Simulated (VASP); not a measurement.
# Zn2PHO5 (P-1) in VASP: electric field gradients with r2SCAN

Aim: the electric field gradients of Zn2PHO5 with r2SCAN.

Program: VASP 6.6.1. These are calculated values, not measurements. Logs are shortened: lines on timing, memory, paths and dates and some standing lists are left out, and cuts for length are marked.

**1. The cell of the first run**

The typed cell holds 18 atoms: a = 5.611 Å, b = 5.758 Å, c = 6.586 Å, α = 77.93°, β = 77.67°, γ = 87.34°.

**2. Electric field gradients, r2SCAN**

Contents of POSCAR:

```
Zn2PHO5
1.0
    5.6113040000      0.0000000000      0.0000000000
    0.2669060000      5.7513910000      0.0000000000
    1.4068040000      1.3134040000      6.2987330000
Zn H P O
4 2 2 10
Direct
    0.3869700000      0.2509450000      0.5000900000
    0.6130300000      0.7490550000      0.4999100000
    0.0281330000      0.7400990000      0.8116950000
    0.9718670000      0.2599010000      0.1883050000
    0.4291400000      0.9200440000      0.8204750000
    0.5708600000      0.0799560000      0.1795250000
    0.8370350000      0.2507310000      0.7232880000
    0.1629650000      0.7492690000      0.2767120000
    0.7756580000      0.9946590000      0.8472290000
    0.2243420000      0.0053410000      0.1527710000
    0.9417980000      0.3892570000      0.8654210000
    0.0582020000      0.6107430000      0.1345790000
    0.6011880000      0.3791700000      0.6653720000
    0.3988120000      0.6208300000      0.3346280000
    0.9705360000      0.7510210000      0.4867190000
    0.0294640000      0.2489790000      0.5132810000
    0.3577910000      0.8966570000      0.7021780000
    0.6422090000      0.1033430000      0.2978220000
```

Contents of INCAR.step1:

```
SYSTEM = Zn2PHO5
PREC = Accurate ; ENCUT = 520
ISMEAR = -1 ; SIGMA = 0.02
LREAL = Auto ; LASPH = .TRUE.
NELM = 100 ; NBANDS = 75
GGA = PE ; ALGO = Normal
EDIFF = 1E-4 ; LWAVE = .TRUE.
LCHARG = .FALSE.
```

Contents of INCAR.step2:

```
SYSTEM = Zn2PHO5
PREC = Accurate ; ENCUT = 520
EDIFF = 1E-8 ; ISMEAR = -1
SIGMA = 0.02 ; LREAL = Auto
LASPH = .TRUE. ; NELM = 100
ALGO = Normal ; ISIF = 2
LWAVE = .FALSE. ; LCHARG = .FALSE.
METAGGA = R2SCAN ; LMIXTAU = .TRUE.
LEFG = .TRUE. ; NBANDS = 75
ISTART = 1
```

Contents of KPOINTS:

```
Automatic mesh
0
G
  4 4 4
  0 0 0
```

Potentials or basis: VASP PAW PBE potentials, release 64 (Zn, H, P, O).

On the command line:

```
> cat potpaw_PBE.64/Zn/POTCAR potpaw_PBE.64/H/POTCAR potpaw_PBE.64/P/POTCAR potpaw_PBE.64/O/POTCAR > POTCAR
> cp INCAR.step1 INCAR
> mpirun -np 1 vasp_std > vasp.out
> cp INCAR.step2 INCAR
> mpirun -np 1 vasp_std > vasp.out
```

OUTCAR:

```text
SYSTEM = Zn2PHO5
   PREC = Accurate
   ENCUT = 520
   EDIFF = 1E-8
   ISMEAR = -1
   LREAL = Auto
   LASPH = .TRUE.
   NELM = 100
   ISIF = 2
   METAGGA = R2SCAN
   ISTART = 1

 ion  position               nearest neighbor table
   1  0.387  0.251  0.500-  16 1.99  18 2.02  13 2.04  14 2.18  17 2.18
   2  0.613  0.749  0.500-  15 1.99  17 2.02  14 2.04  13 2.18  18 2.18
   3  0.028  0.740  0.812-   9 2.00  17 2.02  11 2.04  12 2.14  15 2.22
   4  0.972  0.260  0.188-  10 2.00  18 2.02  12 2.04  11 2.14  16 2.22
   5  0.429  0.920  0.820-  17 0.98
   6  0.571  0.080  0.180-  18 0.98
   7  0.837  0.251  0.723-   9 1.54  16 1.56  11 1.56  13 1.57
   8  0.163  0.749  0.277-  10 1.54  15 1.56  12 1.56  14 1.57
   9  0.776  0.995  0.847-   7 1.54   3 2.00
  10  0.224  0.005  0.153-   8 1.54   4 2.00
  11  0.942  0.389  0.865-   7 1.56   3 2.04   4 2.14
  12  0.058  0.611  0.135-   8 1.56   4 2.04   3 2.14
  13  0.601  0.379  0.665-   7 1.57   1 2.04   2 2.18
  14  0.399  0.621  0.335-   8 1.57   2 2.04   1 2.18
  15  0.971  0.751  0.487-   8 1.56   2 1.99   3 2.22
  16  0.029  0.249  0.513-   7 1.56   1 1.99   4 2.22
  17  0.358  0.897  0.702-   5 0.98   3 2.02   2 2.02   1 2.18
  18  0.642  0.103  0.298-   6 0.98   4 2.02   1 2.02   2 2.18

  LATTYP: Found a triclinic cell.
 ALAT       =     5.7575808503
 B/A-ratio  =     1.3636254688
 C/A-ratio  =     1.1439197093
 COS(alpha) =     0.0006841959
 COS(beta)  =     0.2091047206
 COS(gamma) =     0.7002072467

  Lattice vectors:

 A1 = (   0.2669060000,   5.7513910000,   0.0000000000)
 A2 = (  -5.3443980000,   5.7513910000,   0.0000000000)
 A3 = (   1.4068040000,   1.3134040000,   6.2987330000)

Analysis of symmetry for initial positions (statically):
=====================================================================
 Subroutine PRICEL returns:
 Original cell was already a primitive cell.

 Routine SETGRP: Setting up the symmetry group for a
 triclinic supercell.

 Subroutine GETGRP returns: Found  2 space group operations
 (whereof  2 operations were pure point group operations)
 out of a pool of  2 trial point group operations.

The static configuration has the point symmetry S_2 .

Analysis of symmetry for dynamics (positions and initial velocities):
=====================================================================
 Subroutine PRICEL returns:
 Original cell was already a primitive cell.

 Routine SETGRP: Setting up the symmetry group for a
 triclinic supercell.

 Subroutine GETGRP returns: Found  2 space group operations
 (whereof  2 operations were pure point group operations)
 out of a pool of  2 trial point group operations.

The dynamic configuration has the point symmetry S_2 .

 Subroutine INISYM returns: Found  2 space group operations
 (whereof  2 operations are pure point group operations),
 and found     1 'primitive' translations

----------------------------------------------------------------------------------------

                                     Primitive cell

  volume of cell :     203.2778

  direct lattice vectors                    reciprocal lattice vectors
     5.611304000  0.000000000  0.000000000     0.178211696 -0.008270307 -0.038078558
     0.266906000  5.751391000  0.000000000     0.000000000  0.173870982 -0.036255362
     1.406804000  1.313404000  6.298733000     0.000000000  0.000000000  0.158762088

  length of vectors
     5.611304000  5.757580850  6.586210213     0.182421992  0.177610725  0.158762088

  position of ions in fractional coordinates (direct lattice)
     0.386970000  0.250945000  0.500090000
     0.613030000  0.749055000  0.499910000
     0.028133000  0.740099000  0.811695000
     0.971867000  0.259901000  0.188305000
     0.429140000  0.920044000  0.820475000
     0.570860000  0.079956000  0.179525000
[... 108 lines left out ...]
   NSW    =      0    number of steps for IOM
   IBRION =     -1    ionic relax: 0-MD 1-quasi-New 2-CG
   NFREE  =      0    steps in history (QN), initial steepest desc. (CG)
   ISIF   =      2    stress and relaxation
   ISYM   =      2    0-nonsym 1-usesym 2-fastsym
   POTIM  = 0.5000    time-step for ionic-motion
   TEBEG  =    0.0;   TEEND  =   0.0 temperature during run
   PSTRESS=    0.0 pullay stress
   NELECT =     120.0000    total number of electrons
   NUPDOWN=      -1.0000    fix difference up-down
   EMIN   =  10.00;   EMAX   =-10.00  energy-range for DOS
   EFERMI =   0.00;   METHOD = LEGACY
   ISMEAR =    -1;   SIGMA  =   0.02  broadening in eV -4-tet -1-fermi 0-gaus
   EFERMI_NEDOS =   21; number of points for ismear=-14 and -15
   IALGO  =     38    algorithm
   IMIX   =      4    mixing-type and parameters
     AMIX     =   0.40;   BMIX     =  1.00
     AMIX_MAG =   1.60;   BMIX_MAG =  1.00
  volume/ion in A,a.u.               =      11.29        76.21
  Fermi-wavevector in a.u.,A,eV,Ry     =   1.373321  2.595200 25.660718  1.886010
  Thomas-Fermi vector in A             =   2.498848
   LORBIT       =      0    0 simple, 1 ext, 2 COOP (PROOUT), +10 PAW based schemes
   METAGGA = R2SCAN    functional components
   LHFCALC =     F    Hartree Fock is set to
   AEXX    =    0.0000 exact exchange contribution
   IVDW    =     0    specifies the selected vdW correction
   LEPSILON=     F    determine dielectric tensor
   LRPA    =     F    only Hartree local field effects (RPA)
 non-spin polarized calculation
  energy-cutoff  :      520.00
  volume of cell :      203.28
 maximum number of plane-waves:      5495
 NGX is ok and might be reduce to    42
   NGX = 21   NGY = 21   NGZ = 25

 number of electron     120.0000076 magnetization

 Free energy of the ion-electron system (eV)
  ---------------------------------------------------
  ext. energy  EPLUGINS =         0.00000000
  ---------------------------------------------------
  free energy    TOTEN  =      -154.87377740 eV

  energy without entropy =     -154.87377740  energy(sigma->0) =     -154.87377740

 E-fermi :   0.7577     XC(G=0): -10.5731

 val. band max:        0.3306519083   @ k =   0.5000   0.0000   0.5000
 cond. band min:       4.1112209621   @ k =   0.0000   0.0000   0.0000
 fundamental gap:      3.7805690538
 Fermi energy:         0.7576613940

 k-point     1 :       0.0000    0.0000    0.0000
  band No.  band energies     occupation
      1     -21.1474      2.00000
      2     -20.7965      2.00000
      3     -18.9586      2.00000
      4     -18.7827      2.00000
      5     -18.7305      2.00000
      6     -18.5944      2.00000
[... 1789 lines left out ...]
     71      10.5231      0.00000
     72      10.8242      0.00000

 [... further k-points ...]

 [bands above 72 left out]

------------------------ aborting loop because EDIFF is reached ----------------------------------------

  FORCE on cell =-STRESS in cart. coord.  units (eV):
  Direction    XX          YY          ZZ          XY          YZ          ZX
  --------------------------------------------------------------------------------------
  -------------------------------------------------------------------------------------
  Total       -7.6771558     -7.4956888     -7.8279788     -0.0104563      0.0166750     -0.2675212
  in kB      -60.5091494    -59.0788782    -61.6978927     -0.0824134      0.1314278     -2.1085259
  external PRESSURE =     -60.4286401 kB  Pullay stress =       0.0000000 kB

 VOLUME and BASIS-vectors are now :
 -----------------------------------------------------------------------------
  energy-cutoff  :      520.00
  volume of cell :      203.28
      direct lattice vectors                 reciprocal lattice vectors
     5.611304000  0.000000000  0.000000000     0.178211696 -0.008270307 -0.038078558
     0.266906000  5.751391000  0.000000000     0.000000000  0.173870982 -0.036255362
     1.406804000  1.313404000  6.298733000     0.000000000  0.000000000  0.158762088

 POSITION                                       TOTAL-FORCE (eV/Angst)
 -----------------------------------------------------------------------------------
      2.94191      2.10010      3.14993         0.026625     -0.038403      0.046486
      4.34310      4.96469      3.14880        -0.026625      0.038403     -0.046486
      1.49730      5.32268      5.11265         0.019371     -0.020842      0.002889
      5.78772      1.74211      1.18608        -0.019371      0.020842     -0.002889
      3.80785      6.36915      5.16795        -0.184604     -0.152172     -0.250558
      3.47717      0.69565      1.13078         0.184604      0.152172      0.250558
[... 10 lines left out ...]
      3.23482      6.07927      4.42283         0.142850     -0.083192      0.191589
      4.05019      0.98553      1.87590        -0.142850      0.083192     -0.191589
 -----------------------------------------------------------------------------------
    total drift:                                0.000000      0.000000      0.000000

  FREE ENERGIE OF THE ION-ELECTRON SYSTEM (eV)
  ---------------------------------------------------
  free  energy   TOTEN  =      -154.8737773963 eV

  energy  without entropy=     -154.8737773962  energy(sigma->0) =     -154.87377740

 Electric field gradients (V/A^2)
---------------------------------------------------------------------
 ion       V_xx      V_yy      V_zz      V_xy      V_xz      V_yz
---------------------------------------------------------------------
   1     -39.146     4.270    34.876     4.812    10.668     2.114
   2     -39.146     4.270    34.876     4.812    10.668     2.114
   3      -3.055   -21.185    24.240    -4.553     6.790    13.575
   4      -3.055   -21.185    24.240    -4.553     6.790    13.575
   5      -0.440   -13.567    14.007     9.327    23.806    11.781
   6      -0.440   -13.567    14.007     9.327    23.806    11.781
[... 10 lines left out ...]
  17       6.332   -41.733    35.401    31.691    45.502    35.987
  18       6.332   -41.733    35.401    31.691    45.502    35.987
---------------------------------------------------------------------

 Electric field gradients after diagonalization (V/A^2)
 (convention: |V_zz| > |V_xx| > |V_yy|)
----------------------------------------------------------------------
 ion       V_xx      V_yy      V_zz     asymmetry (V_yy - V_xx)/ V_zz
----------------------------------------------------------------------
   1      36.621     4.473   -41.094       0.782
   2      36.621     4.473   -41.094       0.782
   3     -26.600    -2.298    28.898       0.841
   4     -26.600    -2.298    28.898       0.841
   5     -18.551   -17.643    36.194       0.025
   6     -18.551   -17.643    36.194       0.025
[... 10 lines left out ...]
  17     -60.032   -26.416    86.447       0.389
  18     -60.032   -26.416    86.447       0.389
----------------------------------------------------------------------

           NMR quadrupolar parameters

 Cq : quadrupolar parameter    Cq=e*Q*V_zz/h
 eta: asymmetry parameters     (V_yy - V_xx)/ V_zz
 Q  : nuclear electric quadrupole moment in mb (millibarn)
----------------------------------------------------------------------
 ion       Cq(MHz)       eta       Q (mb)
----------------------------------------------------------------------
   1      -0.099       0.782       1.000
   2      -0.099       0.782       1.000
   3       0.070       0.841       1.000
   4       0.070       0.841       1.000
   5       0.088       0.025       1.000
   6       0.088       0.025       1.000
[... 10 lines left out ...]
  17       0.209       0.389       1.000
  18       0.209       0.389       1.000
----------------------------------------------------------------------
```

Run time: 35 min. Hardware: 1 thread of Intel Xeon 6975P-C (Granite Rapids), shared host; peak memory 0.54 GiB.

Results:

```
Free energy            : -154.8738 eV
Pressure               : -6.0 GPa
Largest force          : 0.559 eV/Å
Band gap on the k mesh : 3.78 eV, indirect (least direct gap 3.85 eV)
```

Forces on the atoms (eV/Å):
```
Zn   0.027 -0.038  0.046
Zn  -0.027  0.038 -0.046
Zn   0.019 -0.021  0.003
Zn  -0.019  0.021 -0.003
H   -0.185 -0.152 -0.251
H    0.185  0.152  0.251
P    0.061  0.116 -0.057
P   -0.061 -0.116  0.057
O    0.231  0.333 -0.347
O   -0.231 -0.333  0.347
O   -0.309 -0.327 -0.331
O    0.309  0.327  0.331
O    0.445 -0.233 -0.054
O   -0.445  0.233  0.054
O    0.194 -0.119 -0.443
O   -0.194  0.119  0.443
O    0.143 -0.083  0.192
O   -0.143  0.083 -0.192
```

Stress tensor (GPa, compression positive):
```
-6.05 -0.01 -0.21
-0.01 -5.91  0.01
-0.21  0.01 -6.17
```

Levels at points of the mesh, in eV from the valence-band top:
```
           k point  band 58  band 59  band 60  band 61  band 62  band 63
(0.00, 0.00, 0.00)    -0.45    -0.19    -0.07     3.78     6.70     7.73
(0.50, 0.00, 0.00)    -0.46    -0.24    -0.24     5.78     6.00     7.13
(0.00, 0.50, 0.00)    -0.42    -0.39    -0.26     5.70     5.84     7.36
(0.50, 0.50, 0.00)    -0.52    -0.42    -0.34     6.29     6.97     7.02
(0.00, 0.00, 0.50)    -0.27    -0.21    -0.14     5.08     5.70     7.44
(0.50, 0.00, 0.50)    -0.46    -0.34     0.00     6.25     6.44     6.63
(0.00, 0.50, 0.50)    -0.43    -0.31    -0.17     6.23     6.29     7.06
(0.50, 0.50, 0.50)    -0.52    -0.46    -0.19     6.56     6.99     7.30
```

Electric field gradients, principal values (V/Å²):
```
atom    least   middle  greatest (by size)
1 Zn    4.473   36.621             -41.094
2 Zn    4.473   36.621             -41.094
3 Zn   -2.298  -26.600              28.898
4 Zn   -2.298  -26.600              28.898
 5 H  -17.643  -18.551              36.194
 6 H  -17.643  -18.551              36.194
 7 P    4.849    7.874             -12.723
 8 P    4.849    7.874             -12.723
 9 O  -24.781  -66.994              91.774
10 O  -24.781  -66.994              91.774
11 O  -19.117  -73.880              92.996
12 O  -19.117  -73.880              92.996
13 O  -19.680  -72.973              92.653
14 O  -19.680  -72.973              92.653
15 O   -5.302  -93.484              98.786
16 O   -5.302  -93.484              98.786
17 O  -26.416  -60.032              86.447
18 O  -26.416  -60.032              86.447
```

Caveat: without QUAD_EFG the Cq values of the log hold for a quadrupole moment of 1 mb, not for the nuclei; the PAW data sets were made with another functional, which shifts forces and pressure a little. A k mesh can miss the band edges.
